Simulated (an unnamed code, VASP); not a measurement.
# Cross-check of Zn7Ge8P16 (V_Zn) between VASP and the unnamed code, part 2 of 2

One calculation is typed for both programs; each brings its own data sets. How far apart do they land? The cell is taken from a series of runs on this material, whose earlier steps may have relaxed, scaled, displaced or heated it; both programs get it as it stands.

VASP 6.6.1 and the unnamed code.

So far: The starting structure; the unnamed code: single point, HSE06.

In doubt: a hybrid run on one k-point (step 2), which bears on gaps, levels and energies.

## 3. VASP: single point, HSE06

Level of this step: HSE06; plane waves and PAW (Zn, Ge_d, P) (VASP).

The same cell, functional, mesh and smearing now go to VASP, with its own data sets.

Lines of VASP's logs that name or quote its potential files are left out.

The run reads the wave functions of an earlier VASP run, which isn't shown here.

INCAR

```
SYSTEM = Zn7Ge8P16
PREC = Accurate
ENCUT = 410
EDIFF = 1E-06
NELM = 100
ISMEAR = -1
SIGMA = 0.01
LREAL = Auto
ALGO = Normal
LHFCALC = .TRUE.
AEXX = 0.25
GGA = PE
HFSCREEN = 0.208
LASPH = .TRUE.
NELECT = 278
NBANDS = 161
PRECFOCK = Fast
LORBIT = 11
LWAVE = .FALSE.
LCHARG = .FALSE.
ISIF = 2
```

POSCAR

```
Zn7Ge8P16
1.0
    5.4230173304      5.4230173304      0.0000000000
   -5.4230173304      5.4230173304      0.0000000000
    0.0000000000      0.0000000000     10.7118055076
Zn Ge P
7 8 16
Direct
    0.2503746485      0.7496966841      0.7493782255
    0.7498764776      0.2490389870      0.7503850340
    0.7500466724      0.7498348095      0.2498771129
    0.0339764471      0.0327023801      0.0132396963
    0.0330651426      0.4656327528      0.4864732866
    0.4666327013      0.0334716924      0.4862239704
    0.4659293478      0.4659485709      0.0135566530
    0.2500085419      0.2497010747      0.7498929198
    0.2499745598      0.7490765098      0.2481813990
    0.7503695714      0.2498911563      0.2515379808
    0.7502070433      0.7491718379      0.7498149634
    0.9699693412      0.9850913650      0.4973739780
    0.9854225424      0.5296870000      0.0022796767
    0.5146307129      0.9692388726      0.0023935783
    0.5300482397      0.5140433060      0.4973830885
    0.0056537904      0.2796066890      0.8769440576
    0.0053798173      0.7315655695      0.3772670136
    0.4889755560      0.2915391353      0.3553212028
    0.5049721061      0.7179867387      0.8767459326
    0.2199840097      0.0054452002      0.6227628465
    0.2077165056      0.4876994356      0.1444709093
    0.7680927395      0.0052240769      0.1225469360
    0.7811523636      0.5036415935      0.6231464894
    0.2800285228      0.4940334282      0.6227524359
    0.2918703488      0.0102645769      0.1442122930
    0.7319145706      0.4945206312      0.1225212950
    0.7185790996      0.9944101022      0.6230070979
    0.4942505767      0.2193154778      0.8770929723
    0.4945997157      0.7674950060      0.3771343756
    0.0116407965      0.2076865497      0.3553928190
    0.9956203517      0.7808567373      0.8764585216
```

KPOINTS

```
Automatic mesh
0
Gamma
1 1 1
0 0 0
```

PAW data sets: Zn, Ge_d and P (PBE family, release 64).

Command:

```
$ export OMP_NUM_THREADS=3
$ mpirun -np 1 vasp_gam
```

Numbers of over 12 decimals in the logs are rounded to 6 here.

What it wrote:

```text
[banner, memory and clock lines left out]
running    1 mpi-ranks, on    1 nodes
[...]
Offloading initialized ...    1 GPUs detected
[...]
LDA part: xc-table for (Slater+PW92), standard interpolation
 found WAVECAR, reading the header
 POSCAR, INCAR and KPOINTS ok, starting setup
[...]
reading WAVECAR
 the WAVECAR file was read successfully
 initial charge from wavefunction
 entering main loop
       N       E                     dE             d eps       ncg     rms          rms(c)
DAV:   1    -0.140394391412E+03   -0.14039E+03   -0.10269E+01   468   0.323E+01    0.702E+00
DAV:   2    -0.140354369321E+03    0.40022E-01   -0.33017E+00   388   0.115E+01    0.447E+00
DAV:   3    -0.140378209531E+03   -0.23840E-01   -0.37381E-01   380   0.297E+00    0.268E+00
DAV:   4    -0.140379687243E+03   -0.14777E-02   -0.59782E-02   396   0.125E+00    0.141E+00
[...]
DAV:  12    -0.140377346695E+03    0.31149E-05   -0.68104E-07   196   0.508E-03    0.135E-02
DAV:  13    -0.140377345086E+03    0.16092E-05   -0.45598E-07   196   0.397E-03    0.770E-03
DAV:  14    -0.140377344253E+03    0.83323E-06   -0.25014E-07   196   0.318E-03
   1 F= -.14037734E+03 E0= -.14037734E+03  d E =-.863754E-14
```

Hardware: 1 × NVIDIA H100 80GB HBM3 (shared with other runs) with 1 MPI rank × 3 threads of AMD EPYC 7R13 (Zen 3), shared host.

From OUTCAR (step 3):

```text
  Total       33.9155065     33.9124198      7.9591358     -0.0026050      0.0051495     -0.0482507
  in kB       86.2450604     86.2372111     20.2395960     -0.0066244      0.0130948     -0.1226985
  external PRESSURE =      64.2406225 kB  Pullay stress =       0.0000000 kB

 POSITION                                       TOTAL-FORCE (eV/Angst)
 -----------------------------------------------------------------------------------
     -2.70783      5.42340      8.02719         0.000623      0.001920     -0.014075
      2.71605      5.41714      8.03798         0.000663     -0.001493      0.014095
      0.00115      8.13388      2.67664         0.000510      0.001464      0.000824
      0.00691      0.36160      0.14182         0.057684      0.077972      0.057019
     -2.34582      2.70445      5.21101         0.079415     -0.055852     -0.057785
      2.34904      2.71207      5.20834        -0.078967      0.058985     -0.057971
     -0.00010      5.05359      0.14522        -0.059066     -0.078484      0.057624
      0.00167      2.70993      8.03271         0.001013     -0.000571     -0.000522
     -2.70664      5.41787      2.65847        -0.000745      0.001214     -0.064327
      2.71410      5.42443      2.69443        -0.003405     -0.004105      0.063958
      0.00561      8.13116      8.03187        -0.000687     -0.002295      0.001077
     -0.08201     10.60233      5.32777        -0.037405      0.060581     -0.042161
      2.47146      8.21647      0.02442         0.062835      0.035455      0.043949
     -2.46535      8.04705      0.02564        -0.063471     -0.035111      0.041071
[...]
-----------------------------------------------------------------------------------
    total drift:                               -0.001166      0.000869     -0.000327

  FREE ENERGIE OF THE ION-ELECTRON SYSTEM (eV)
  ---------------------------------------------------
  free  energy   TOTEN  =      -140.3773442526 eV

  energy  without entropy=     -140.3773442526  energy(sigma->0) =     -140.37734425

[... 3 further parts left out ...]
[key lines of the parts left out:]
E-fermi :   4.2813
```

The run ends at a pressure of 6.42 GPa, with forces up to 0.45 eV/Å.

## 4. Comparison

Known differences besides the potentials themselves: exact exchange at q = 0 is treated differently, which shows on coarse meshes; VASP keeps PBE cores, the unnamed code makes them for the functional; the cutoff is 420 eV in the unnamed code and 410 eV in VASP (PREC = Accurate, projectors in real space); VASP takes a coarser grid for exact exchange (PRECFOCK = Fast). Total energies have different zeros and are not compared.

The two programs side by side:

```csv
quantity,unnamed code,VASP,difference
gap on the k mesh (eV),1.864,1.895,-0.032
```

Forces on 7 of the 31 atoms, those with the largest forces and the largest differences (eV/Å; atoms numbered as in POSCAR):

```
atom         unnamed x, y, z            VASP x, y, z
 P19    -0.121, 0.413, 0.010    -0.119, 0.435, 0.008
 P22  -0.316, -0.135, -0.015  -0.333, -0.139, -0.017
 P23  -0.415, -0.113, -0.012  -0.437, -0.111, -0.010
 P26    0.322, 0.132, -0.015    0.339, 0.136, -0.017
 P27    0.412, 0.122, -0.011    0.435, 0.121, -0.009
 P29    0.132, -0.319, 0.017    0.136, -0.336, 0.019
 P31    0.118, -0.416, 0.014    0.115, -0.438, 0.012
```

The forces differ by 8.2 meV/Å r.m.s., which is 5.6 % of the r.m.s. force of 0.145 eV/Å (both taken over all components). A gap on the mesh is an upper bound, since the band edges may lie between its points. The cell carries a charge of -2 e against a uniform background, so its pressure also hangs on how the neutralising background is counted, and in a defect's cell a gap may be the spacing between its levels.

## 5. Outcome

| Property | Result |
| --- | --- |
| r.m.s. force difference (single point, HSE06) | 8.2 meV/Å |

**Reading.** The r.m.s. force difference is 8.2 meV/Å (single point, HSE06), within the 12 meV/Å picked in this series as the mark of a large difference. Such differences can come from data sets, numerical settings and the points named under the comparisons, not from the functional's error against experiment.

[Lines on the potential files, build, host, timing and source positions are cut from VASP's logs without a mark.]

[Logs are printed without paths, hosts, clocks, repeated set-up lines and the standing remarks that a program may print on its own settings, such as how far it seeks lower states.]

[Hosts, paths, dates, database ids (printed as entryN), source tags and the programs' standing remarks are cut or masked in the printed files.]

[VASP runs that did not converge can be left out without a line of their own.]
